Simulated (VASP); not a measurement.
# ScIr2 (Fd-3m) in VASP: a series of runs

The runs below take ScIr2 through single point, with PBEsol.

Program: VASP 6.6.1. These are calculated values, not measurements. Logs are shortened: lines on timing, memory, paths and dates and some standing lists are left out, and cuts for length are marked.

## Step 1: The cell of the first run

The structure is cubic, space group Fd-3m (No. 227). The conventional cell has a = 7.527 Å, b = 7.527 Å, c = 7.527 Å, α = 90.00°, β = 90.00°, γ = 90.00°. Within 4.1 Å of Sc (site symmetry -43m) lie 12 Ir at 3.12 Å and 4 Sc at 3.26 Å. Ir (site symmetry -3m) has 6 Ir at 2.66 Å and 6 Sc at 3.12 Å within 3.5 Å.

## Step 2: Single point, PBEsol

INCAR reads:

```
SYSTEM = ScIr2
ALGO = Normal
EDIFF = 1E-6
ENCUT = 520
GGA = PS
ISIF = 2
ISMEAR = 1
LASPH = .True.
LCHARG = .True.
LELF = .True.
LREAL = .False.
LVHAR = .True.
LWAVE = .False.
NBANDS = 38
NELM = 100
PREC = Accurate
SIGMA = 0.05
```

KPOINTS reads:

```
k-points
0
Gamma
  6 6 6
  0 0 0
```

POSCAR reads:

```
ScIr2
1.0
    0.0000000000      3.7636448919      3.7636448919
    3.7636448919      0.0000000000      3.7636448919
    3.7636448919      3.7636448919      0.0000000000
Sc Ir
2 4
Direct
    0.0000000000      0.0000000000      0.0000000000
    0.2500000000      0.2500000000      0.2500000000
    0.6250000000      0.6250000000      0.6250000000
    0.1250000000      0.6250000000      0.6250000000
    0.6250000000      0.6250000000      0.1250000000
    0.6250000000      0.1250000000      0.6250000000
```

Potentials or basis: VASP PAW PBE potentials, release 64 (Sc_sv, Ir).

Command:

```console
> cat potpaw_PBE.64/Sc_sv/POTCAR potpaw_PBE.64/Ir/POTCAR > POTCAR
> mpirun -np 1 vasp_std > vasp.out
```

OUTCAR:

```text
SYSTEM = ScIr2
   EDIFF = 1E-6
   ENCUT = 520
   GGA = PS
   ISIF = 2
   ISMEAR = 1
   LASPH = .True.
   LREAL = .False.
   NELM = 100
   PREC = Accurate

 ion  position               nearest neighbor table
   1  0.000  0.000  0.000-   3 3.12   5 3.12   6 3.12   3 3.12   4 3.12   5 3.12   3 3.12   4 3.12
                             6 3.12   4 3.12   5 3.12   6 3.12   2 3.26   2 3.26   2 3.26   2 3.26
   2  0.250  0.250  0.250-   4 3.12   5 3.12   6 3.12   3 3.12   4 3.12   6 3.12   3 3.12   4 3.12
                             5 3.12   3 3.12   5 3.12   6 3.12   1 3.26   1 3.26   1 3.26   1 3.26
   3  0.625  0.625  0.625-   4 2.66   5 2.66   6 2.66   5 2.66   6 2.66   4 2.66   1 3.12   2 3.12
                             1 3.12   2 3.12   1 3.12   2 3.12
   4  0.125  0.625  0.625-   3 2.66   5 2.66   6 2.66   3 2.66   5 2.66   6 2.66   2 3.12   1 3.12
                             1 3.12   2 3.12   2 3.12   1 3.12
   5  0.625  0.625  0.125-   3 2.66   3 2.66   4 2.66   6 2.66   6 2.66   4 2.66   1 3.12   2 3.12
                             1 3.12   2 3.12   1 3.12   2 3.12
   6  0.625  0.125  0.625-   3 2.66   5 2.66   3 2.66   4 2.66   5 2.66   4 2.66   2 3.12   1 3.12
                             2 3.12   2 3.12   1 3.12   1 3.12

  LATTYP: Found a face centered cubic cell.
 ALAT       =     7.5272897838

  Lattice vectors:

 A1 = (   0.0000000000,   3.7636448919,   3.7636448919)
 A2 = (   3.7636448919,   0.0000000000,   3.7636448919)
 A3 = (   3.7636448919,   3.7636448919,   0.0000000000)

Analysis of symmetry for initial positions (statically):
=====================================================================
 Subroutine PRICEL returns:
 Original cell was already a primitive cell.

 Routine SETGRP: Setting up the symmetry group for a
 face centered cubic supercell.

 Subroutine GETGRP returns: Found 48 space group operations
 (whereof 24 operations were pure point group operations)
 out of a pool of 48 trial point group operations.

The static configuration has the point symmetry T_d .
 The point group associated with its full space group is O_h .

Analysis of symmetry for dynamics (positions and initial velocities):
=====================================================================
 Subroutine PRICEL returns:
 Original cell was already a primitive cell.

 Routine SETGRP: Setting up the symmetry group for a
 face centered cubic supercell.

 Subroutine GETGRP returns: Found 48 space group operations
 (whereof 24 operations were pure point group operations)
 out of a pool of 48 trial point group operations.

The dynamic configuration has the point symmetry T_d .
 The point group associated with its full space group is O_h .

 Subroutine INISYM returns: Found 48 space group operations
 (whereof 24 operations are pure point group operations),
 and found     1 'primitive' translations

----------------------------------------------------------------------------------------

                                     Primitive cell

  volume of cell :     106.6242

  direct lattice vectors                    reciprocal lattice vectors
     0.000000000  3.763644892  3.763644892    -0.132849941  0.132849941  0.132849941
     3.763644892  0.000000000  3.763644892     0.132849941 -0.132849941  0.132849941
     3.763644892  3.763644892  0.000000000     0.132849941  0.132849941 -0.132849941

  length of vectors
     5.322597650  5.322597650  5.322597650     0.230102847  0.230102847  0.230102847

  position of ions in fractional coordinates (direct lattice)
     0.000000000  0.000000000  0.000000000
     0.250000000  0.250000000  0.250000000
     0.625000000  0.625000000  0.625000000
     0.125000000  0.625000000  0.625000000
     0.625000000  0.625000000  0.125000000
     0.625000000  0.125000000  0.625000000

  ion indices of the primitive-cell ions
   primitive index   ion index
                 1           1
                 2           2
                 3           3
                 4           4
                 5           5
                 6           6

----------------------------------------------------------------------------------------

 KPOINTS: k-points

Automatic generation of k-mesh.
 Grid dimensions read from file:
 generate k-points for:    6    6    6

 Generating k-lattice:

  Cartesian coordinates                     Fractional coordinates (reciprocal lattice)
    -0.022141657  0.022141657  0.022141657     0.166666667  0.000000000  0.000000000
     0.022141657 -0.022141657  0.022141657     0.000000000  0.166666667  0.000000000
     0.022141657  0.022141657 -0.022141657     0.000000000  0.000000000  0.166666667

  Length of vectors
     0.038350474  0.038350474  0.038350474

  Shift w.r.t. Gamma in fractional coordinates (k-lattice)
     0.000000000  0.000000000  0.000000000

 Subroutine IBZKPT returns following result:
 ===========================================

 Found     16 irreducible k-points:

 Following reciprocal coordinates:
            Coordinates               Weight
  0.000000  0.000000  0.000000      1.000000
  0.166667  0.000000  0.000000      8.000000
  0.333333  0.000000  0.000000      8.000000
  0.500000  0.000000  0.000000      4.000000
  0.166667  0.166667  0.000000      6.000000
  0.333333  0.166667  0.000000     24.000000
[... 8 lines left out ...]
 -0.333333  0.333333  0.166667     24.000000
 -0.333333  0.500000  0.166667     12.000000
   k-points           NKPTS =     16   k-points in BZ     NKDIM =     16   number of bands    NBANDS=     38
   number of dos      NEDOS =    301   number of ions     NIONS =      6
   total plane-waves  NPLWV =  64000
   dimension x,y,z NGX =    40 NGY =   40 NGZ =   40
   dimension x,y,z NGXF=    80 NGYF=   80 NGZF=   80
   ions per type =               2   4
   NGX,Y,Z   is equivalent  to a cutoff of  12.49, 12.49, 12.49 a.u.
   NGXF,Y,Z  is equivalent  to a cutoff of  24.99, 24.99, 24.99 a.u.
 SYSTEM =  ScIr2
   PREC   = accura    normal or accurate (medium, high low for compatibility)
   ISTART =      0    job   : 0-new  1-cont  2-samecut
   ICHARG =      2    charge: 1-file 2-atom 10-const
   ISPIN  =      1    spin polarized calculation?
   LNONCOLLINEAR =      F non collinear calculations
   LSORBIT =      F    spin-orbit coupling
   LASPH  =      T    aspherical Exc in radial PAW
   ENCUT  =  520.0 eV  38.22 Ry    6.18 a.u.   9.90  9.90  9.90*2*pi/ulx,y,z
   NELM   =    100;   NELMIN=  2; NELMDL= -5     # of ELM steps
   EDIFF  = 0.1E-05   stopping-criterion for ELM
   LREAL  =      F    real-space projection
   EDIFFG = 0.1E-04   stopping-criterion for IOM
   NSW    =      0    number of steps for IOM
   IBRION =     -1    ionic relax: 0-MD 1-quasi-New 2-CG
   NFREE  =      0    steps in history (QN), initial steepest desc. (CG)
   ISIF   =      2    stress and relaxation
   ISYM   =      2    0-nonsym 1-usesym 2-fastsym
   POTIM  = 0.5000    time-step for ionic-motion
   TEBEG  =    0.0;   TEEND  =   0.0 temperature during run
   PSTRESS=    0.0 pullay stress
   NELECT =      58.0000    total number of electrons
   NUPDOWN=      -1.0000    fix difference up-down
   EMIN   =  10.00;   EMAX   =-10.00  energy-range for DOS
   EFERMI =   0.00;   METHOD = LEGACY
   ISMEAR =     1;   SIGMA  =   0.05  broadening in eV -4-tet -1-fermi 0-gaus
   EFERMI_NEDOS =   21; number of points for ismear=-14 and -15
   IALGO  =     38    algorithm
   IMIX   =      4    mixing-type and parameters
     AMIX     =   0.40;   BMIX     =  1.00
     AMIX_MAG =   1.60;   BMIX_MAG =  1.00
  volume/ion in A,a.u.               =      17.77       119.92
  Fermi-wavevector in a.u.,A,eV,Ry     =   1.336387  2.525405 24.299050  1.785930
  Thomas-Fermi vector in A             =   2.465017
   LORBIT       =      0    0 simple, 1 ext, 2 COOP (PROOUT), +10 PAW based schemes
   GGA     = PS    functional components
   LHFCALC =     F    Hartree Fock is set to
   AEXX    =    0.0000 exact exchange contribution
   IVDW    =     0    specifies the selected vdW correction
   LEPSILON=     F    determine dielectric tensor
   LRPA    =     F    only Hartree local field effects (RPA)
 non-spin polarized calculation
 Methfessel and Paxton  Order N= 1 SIGMA  =   0.05
  energy-cutoff  :      520.00
  volume of cell :      106.62
 maximum number of plane-waves:      2884
   NGX = 19   NGY = 19   NGZ = 19

 number of electron      58.0000002 magnetization

 Free energy of the ion-electron system (eV)
  ---------------------------------------------------
  ext. energy  EPLUGINS =         0.00000000
  ---------------------------------------------------
  free energy    TOTEN  =       -56.41988245 eV

  energy without entropy =      -56.42036276  energy(sigma->0) =      -56.42004255

 E-fermi :   6.6800     XC(G=0): -12.2277

 val. band max:        6.6744293030   @ k =   0.1667   0.1667   0.0000
 cond. band min:       6.6943110839   @ k =  -0.1667   0.1667   0.0000
 fundamental gap:      0.0198817808
 Fermi energy:         6.6799623401

 k-point     1 :       0.0000    0.0000    0.0000
  band No.  band energies     occupation
      1     -43.0190      2.00000
      2     -42.9787      2.00000
      3     -21.7471      2.00000
      4     -21.7471      2.00000
      5     -21.7471      2.00000
      6     -21.6348      2.00000
[... 30 lines left out ...]
     37       8.9431      0.00000
     38       8.9431      0.00000

 k-point     2 :       0.1667    0.0000    0.0000
  band No.  band energies     occupation
      1     -43.0169      2.00000
      2     -42.9807      2.00000
      3     -21.7495      2.00000
      4     -21.7495      2.00000
      5     -21.7452      2.00000
      6     -21.6378      2.00000
[... 30 lines left out ...]
     37       8.9429      0.00000
     38       9.1712      0.00000
[... 531 lines left out ...]
     37       8.9976      0.00000
     38       9.2995      0.00000

 k-point    16 :      -0.3333    0.5000    0.1667
  band No.  band energies     occupation
      1     -42.9987      2.00000
      2     -42.9987      2.00000
      3     -21.7693      2.00000
      4     -21.7693      2.00000
      5     -21.6916      2.00000
      6     -21.6916      2.00000
[... 30 lines left out ...]
     37       9.3729      0.00000
     38       9.3989      0.00000

------------------------ aborting loop because EDIFF is reached ----------------------------------------

  FORCE on cell =-STRESS in cart. coord.  units (eV):
  Direction    XX          YY          ZZ          XY          YZ          ZX
  --------------------------------------------------------------------------------------
  -------------------------------------------------------------------------------------
  Total      -10.5204128    -10.5204128    -10.5204128      0.0000000      0.0000000      0.0000000
  in kB     -158.0838296   -158.0838296   -158.0838296      0.0000000      0.0000000      0.0000000
  external PRESSURE =    -158.0838296 kB  Pullay stress =       0.0000000 kB

 VOLUME and BASIS-vectors are now :
 -----------------------------------------------------------------------------
  energy-cutoff  :      520.00
  volume of cell :      106.62
      direct lattice vectors                 reciprocal lattice vectors
     0.000000000  3.763644892  3.763644892    -0.132849941  0.132849941  0.132849941
     3.763644892  0.000000000  3.763644892     0.132849941 -0.132849941  0.132849941
     3.763644892  3.763644892  0.000000000     0.132849941  0.132849941 -0.132849941

 POSITION                                       TOTAL-FORCE (eV/Angst)
 -----------------------------------------------------------------------------------
      0.00000      0.00000      0.00000         0.000000      0.000000      0.000000
      1.88182      1.88182      1.88182        -0.000000     -0.000000     -0.000000
      4.70456      4.70456      4.70456        -0.000000      0.000000     -0.000000
      4.70456      2.82273      2.82273        -0.000000      0.000000     -0.000000
      2.82273      2.82273      4.70456        -0.000000      0.000000     -0.000000
      2.82273      4.70456      2.82273        -0.000000      0.000000     -0.000000
 -----------------------------------------------------------------------------------
    total drift:                                0.000000      0.000000      0.000000

  FREE ENERGIE OF THE ION-ELECTRON SYSTEM (eV)
  ---------------------------------------------------
  free  energy   TOTEN  =       -56.4198824528 eV

  energy  without entropy=      -56.4203627569  energy(sigma->0) =      -56.42004255
```

Run time: 95 s. Hardware: 1 thread of Intel Xeon Platinum 8275CL at 3.00GHz (Skylake/Cascade Lake), shared host; peak memory 0.26 GiB.

Results:

* Free energy: -56.4199 eV
* Pressure: -15.8 GPa
* Band gap on the k mesh: zero (bands 29 and 30 overlap by 0.54 eV)

Caveat: the cell stands under tension; the PAW data sets were made with another functional, which shifts forces and pressure a little; spin-orbit coupling is left out, which moves the levels of the heavy elements.

(Continued in part 2 of 2.)
